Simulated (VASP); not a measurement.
# In2Au (I4/mmm) in VASP: single point with r2SCAN

Aim: the single point of In2Au with r2SCAN.

Program: VASP 6.6.1. These are calculated values, not measurements. Logs are shortened: lines on timing, memory, paths and dates and some standing lists are left out, and cuts for length are marked.

### 1 The cell of the first run

The structure is tetragonal, space group I4/mmm (No. 139). The conventional cell has a = 4.645 Å, b = 4.645 Å, c = 6.701 Å, α = 90.00°, β = 90.00°, γ = 90.00°. In (site symmetry -4m2) has 4 Au at 2.86 Å and 6 In at 3.28 to 3.35 Å within 3.8 Å. Au (site symmetry 4/mmm) has 8 In at 2.86 Å within 3.8 Å.

### 2 Single point, r2SCAN (strain along c alone, the other axes held: +2.0 %)

POSCAR

```
In2Au
1.0
    3.2847601711      3.2847601711      0.0000000000
   -3.2847601711      3.2847601711      0.0000000000
    0.0000000000      0.0000000000      6.7009107491
In Au
4 2
Direct
    0.0000000000      0.5000000000      0.7500000000
    0.5000000000      0.0000000000      0.7500000000
    0.5000000000      0.0000000000      0.2500000000
    0.0000000000      0.5000000000      0.2500000000
    0.0000000000      0.0000000000      0.0000000000
    0.5000000000      0.5000000000      0.5000000000
```

INCAR.step1

```
PREC = Accurate
ENCUT = 520
ISMEAR = 0
SIGMA = 0.1
LREAL = F
LASPH = T
NELM = 80
NBANDS = 46
GGA = PE
ALGO = Normal
EDIFF = 1E-4
LWAVE = T
LCHARG = F
```

INCAR.step2

```
PREC = Accurate
ENCUT = 520
EDIFF = 1E-6
ISMEAR = 0
SIGMA = 0.1
LREAL = F
LASPH = T
NELM = 80
ALGO = Normal
ISIF = 2
LWAVE = F
LCHARG = F
METAGGA = R2SCAN
LMIXTAU = T
NBANDS = 46
ISTART = 1
```

KPOINTS

```
Automatic mesh
0
Gamma
  8 8 6
```

Potentials or basis: VASP PAW PBE potentials, release 64 (In_d, Au).

Command:

```sh
$ cat potpaw_PBE.64/In_d/POTCAR potpaw_PBE.64/Au/POTCAR > POTCAR
$ cp INCAR.step1 INCAR
$ mpirun -np 1 vasp_std > vasp.out
$ cp INCAR.step2 INCAR
$ mpirun -np 1 vasp_std > vasp.out
```

OUTCAR:

```text
PREC = Accurate
   ENCUT = 520
   EDIFF = 1E-6
   ISMEAR = 0
   LREAL = F
   LASPH = T
   NELM = 80
   ISIF = 2
   METAGGA = R2SCAN
   ISTART = 1

 ion  position               nearest neighbor table
   1  0.000  0.500  0.750-   5 2.86   6 2.86   5 2.86   6 2.86   2 3.28   2 3.28   2 3.28   2 3.28
                             4 3.35   4 3.35
   2  0.500  0.000  0.750-   5 2.86   6 2.86   6 2.86   5 2.86   1 3.28   1 3.28   1 3.28   1 3.28
                             3 3.35   3 3.35
   3  0.500  0.000  0.250-   5 2.86   6 2.86   6 2.86   5 2.86   4 3.28   4 3.28   4 3.28   4 3.28
                             2 3.35   2 3.35
   4  0.000  0.500  0.250-   5 2.86   6 2.86   5 2.86   6 2.86   3 3.28   3 3.28   3 3.28   3 3.28
                             1 3.35   1 3.35
   5  0.000  0.000  0.000-   1 2.86   2 2.86   3 2.86   4 2.86   1 2.86   4 2.86   2 2.86   3 2.86

   6  0.500  0.500  0.500-   1 2.86   2 2.86   3 2.86   4 2.86   2 2.86   3 2.86   1 2.86   4 2.86

  LATTYP: Found a simple tetragonal cell.
 ALAT       =     4.6453523831
 C/A-ratio  =     1.4424978336

  Lattice vectors:

 A1 = (   3.2847601711,   3.2847601711,   0.0000000000)
 A2 = (  -3.2847601711,   3.2847601711,   0.0000000000)
 A3 = (   0.0000000000,   0.0000000000,   6.7009107491)

Analysis of symmetry for initial positions (statically):
=====================================================================
 Subroutine PRICEL returns following result:

  LATTYP: Found a body centered tetragonal cell.
 ALAT       =     4.6453523831
 C/A-ratio  =     1.4424978336

  Lattice vectors:

 A1 = (   3.2847601711,   0.0000000000,  -3.3504553745)
 A2 = (  -3.2847601711,   0.0000000000,  -3.3504553746)
 A3 = (   0.0000000000,   3.2847601711,   3.3504553746)

   2 primitive cells build up your supercell.

 Routine SETGRP: Setting up the symmetry group for a
 simple tetragonal supercell.

 Subroutine GETGRP returns: Found 16 space group operations
 (whereof 16 operations were pure point group operations)
 out of a pool of 16 trial point group operations.

The static configuration has the point symmetry D_4h.

Analysis of symmetry for dynamics (positions and initial velocities):
=====================================================================
 Subroutine PRICEL returns following result:

  LATTYP: Found a body centered tetragonal cell.
 ALAT       =     4.6453523831
 C/A-ratio  =     1.4424978336

  Lattice vectors:

 A1 = (   3.2847601711,   0.0000000000,  -3.3504553745)
 A2 = (  -3.2847601711,   0.0000000000,  -3.3504553746)
 A3 = (   0.0000000000,   3.2847601711,   3.3504553746)

   2 primitive cells build up your supercell.
[... 115 lines left out ...]
   NFREE  =      0    steps in history (QN), initial steepest desc. (CG)
   ISIF   =      2    stress and relaxation
   ISYM   =      2    0-nonsym 1-usesym 2-fastsym
   POTIM  = 0.5000    time-step for ionic-motion
   TEBEG  =    0.0;   TEEND  =   0.0 temperature during run
   PSTRESS=    0.0 pullay stress
   NELECT =      74.0000    total number of electrons
   NUPDOWN=      -1.0000    fix difference up-down
   EMIN   =  10.00;   EMAX   =-10.00  energy-range for DOS
   EFERMI =   0.00;   METHOD = LEGACY
   ISMEAR =     0;   SIGMA  =   0.10  broadening in eV -4-tet -1-fermi 0-gaus
   EFERMI_NEDOS =   21; number of points for ismear=-14 and -15
   IALGO  =     38    algorithm
   IMIX   =      4    mixing-type and parameters
     AMIX     =   0.40;   BMIX     =  1.00
     AMIX_MAG =   1.60;   BMIX_MAG =  1.00
  volume/ion in A,a.u.               =      24.10       162.64
  Fermi-wavevector in a.u.,A,eV,Ry     =   1.309468  2.474536 23.330011  1.714707
  Thomas-Fermi vector in A             =   2.440065
   LORBIT       =      0    0 simple, 1 ext, 2 COOP (PROOUT), +10 PAW based schemes
   METAGGA = R2SCAN    functional components
   LHFCALC =     F    Hartree Fock is set to
   AEXX    =    0.0000 exact exchange contribution
   IVDW    =     0    specifies the selected vdW correction
   LEPSILON=     F    determine dielectric tensor
   LRPA    =     F    only Hartree local field effects (RPA)
 non-spin polarized calculation
 Gauss-broadening in eV      SIGMA  =   0.10
  energy-cutoff  :      520.00
  volume of cell :      144.60
 maximum number of plane-waves:      3936
 NGX is ok and might be reduce to    36
   NGX = 17   NGY = 17   NGZ = 25

 number of electron      73.9999984 magnetization

 Free energy of the ion-electron system (eV)
  ---------------------------------------------------
  ext. energy  EPLUGINS =         0.00000000
  ---------------------------------------------------
  free energy    TOTEN  =      -193.37577015 eV

  energy without entropy =     -193.37184600  energy(sigma->0) =     -193.37380808

 E-fermi :   7.4656     XC(G=0): -11.3258

 val. band max:        7.3976224159   @ k =   0.1250   0.0000   0.5000
 cond. band min:       7.5149563488   @ k =   0.0000   0.0000   0.3333
 fundamental gap:      0.1173339329
 Fermi energy:         7.4655927039

 k-point     1 :       0.0000    0.0000    0.0000
  band No.  band energies     occupation
      1      -8.0045      2.00000
      2      -7.9753      2.00000
      3      -7.9625      2.00000
      4      -7.9345      2.00000
      5      -7.8601      2.00000
      6      -7.8429      2.00000
[... 1165 lines left out ...]
     45      13.3835      0.00000
     46      13.3835      0.00000

 [... further k-points ...]

------------------------ aborting loop because EDIFF is reached ----------------------------------------

  FORCE on cell =-STRESS in cart. coord.  units (eV):
  Direction    XX          YY          ZZ          XY          YZ          ZX
  --------------------------------------------------------------------------------------
  -------------------------------------------------------------------------------------
  Total       -0.7051476     -0.7051476     -1.9537732      0.0000000      0.0000000     -0.0000000
  in kB       -7.8130290     -7.8130290    -21.6477905      0.0000000      0.0000000     -0.0000000
  external PRESSURE =     -12.4246161 kB  Pullay stress =       0.0000000 kB

 VOLUME and BASIS-vectors are now :
 -----------------------------------------------------------------------------
  energy-cutoff  :      520.00
  volume of cell :      144.60
      direct lattice vectors                 reciprocal lattice vectors
     3.284760171  3.284760171  0.000000000     0.152218115  0.152218115  0.000000000
    -3.284760171  3.284760171  0.000000000    -0.152218115  0.152218115  0.000000000
     0.000000000  0.000000000  6.700910749     0.000000000  0.000000000  0.149233446

 POSITION                                       TOTAL-FORCE (eV/Angst)
 -----------------------------------------------------------------------------------
     -1.64238      1.64238      5.02568         0.000000     -0.000000     -0.000000
      1.64238      1.64238      5.02568        -0.000000      0.000000      0.000000
      1.64238      1.64238      1.67523         0.000000     -0.000000      0.000000
     -1.64238      1.64238      1.67523         0.000000      0.000000     -0.000000
      0.00000      0.00000      0.00000        -0.000000      0.000000      0.000000
      0.00000      3.28476      3.35046         0.000000     -0.000000      0.000000
 -----------------------------------------------------------------------------------
    total drift:                                0.000000      0.000000      0.000000

  FREE ENERGIE OF THE ION-ELECTRON SYSTEM (eV)
  ---------------------------------------------------
  free  energy   TOTEN  =      -193.3757701512 eV

  energy  without entropy=     -193.3718460035  energy(sigma->0) =     -193.37380808
```

OUTCAR.step1:

```text
PREC = Accurate
   ENCUT = 520
   ISMEAR = 0
   LREAL = F
[... 1435 lines left out ...]
      1.64238      1.64238      1.67523        -0.000000     -0.000000      0.000000
     -1.64238      1.64238      1.67523        -0.000000      0.000000      0.000000
      0.00000      0.00000      0.00000        -0.000000      0.000000     -0.000000
      0.00000      3.28476      3.35046         0.000000      0.000000      0.000000
 -----------------------------------------------------------------------------------
    total drift:                                0.000000      0.000000      0.000000

  FREE ENERGIE OF THE ION-ELECTRON SYSTEM (eV)
  ---------------------------------------------------
  free  energy   TOTEN  =       -18.1312017013 eV

  energy  without entropy=      -18.1247863910  energy(sigma->0) =      -18.12799405
```

OSZICAR.step1:

```text
N       E                     dE             d eps       ncg     rms          rms(c)
DAV:   1     0.830618829378E+03    0.83062E+03   -0.34512E+04  5558   0.214E+03
DAV:   2     0.962380757054E+02   -0.73438E+03   -0.70942E+03  5618   0.564E+02
DAV:   3    -0.132833075434E+02   -0.10952E+03   -0.10581E+03  5958   0.215E+02
DAV:   4    -0.191020733406E+02   -0.58188E+01   -0.57410E+01  6588   0.506E+01
DAV:   5    -0.193124964271E+02   -0.21042E+00   -0.21032E+00  7824   0.896E+00    0.106E+01
DAV:   6    -0.182261915142E+02    0.10863E+01   -0.51811E+00  6084   0.129E+01    0.604E+00
DAV:   7    -0.181550603565E+02    0.71131E-01   -0.30709E-01  6776   0.452E+00    0.345E+00
DAV:   8    -0.181329236703E+02    0.22137E-01   -0.87936E-02  7140   0.249E+00    0.344E-01
DAV:   9    -0.181307728024E+02    0.21509E-02   -0.15500E-02  7338   0.127E+00    0.307E-01
DAV:  10    -0.181311125047E+02   -0.33970E-03   -0.18750E-03  6674   0.347E-01    0.676E-02
DAV:  11    -0.181312017013E+02   -0.89197E-04   -0.10144E-04  4136   0.628E-02
   1 F= -.18131202E+02 E0= -.18127994E+02  d E =-.641531E-02
```

Run time: 14 min. Hardware: 1 thread of AMD EPYC 9R45 (Zen 5), shared host; peak memory 0.45 GiB.

Results:

| Quantity | Value |
| --- | --- |
| Free energy | -193.3758 eV |
| Pressure | -1.2 GPa |
| Band gap on the k mesh | zero (bands 37 and 38 overlap by 3.44 eV) |

Stress tensor (GPa, compression positive):
```
-0.78  0.00  0.00
 0.00 -0.78  0.00
 0.00  0.00 -2.16
```

Caveat: the cell differs from its parent crystal (strain along c alone, the other axes held: +2.0 %); the PAW data sets were made with another functional, which shifts forces and pressure a little; spin-orbit coupling is left out, which moves the levels of the heavy elements.

The gap in the log of VASP goes by the Fermi energy; the results here count the filled bands.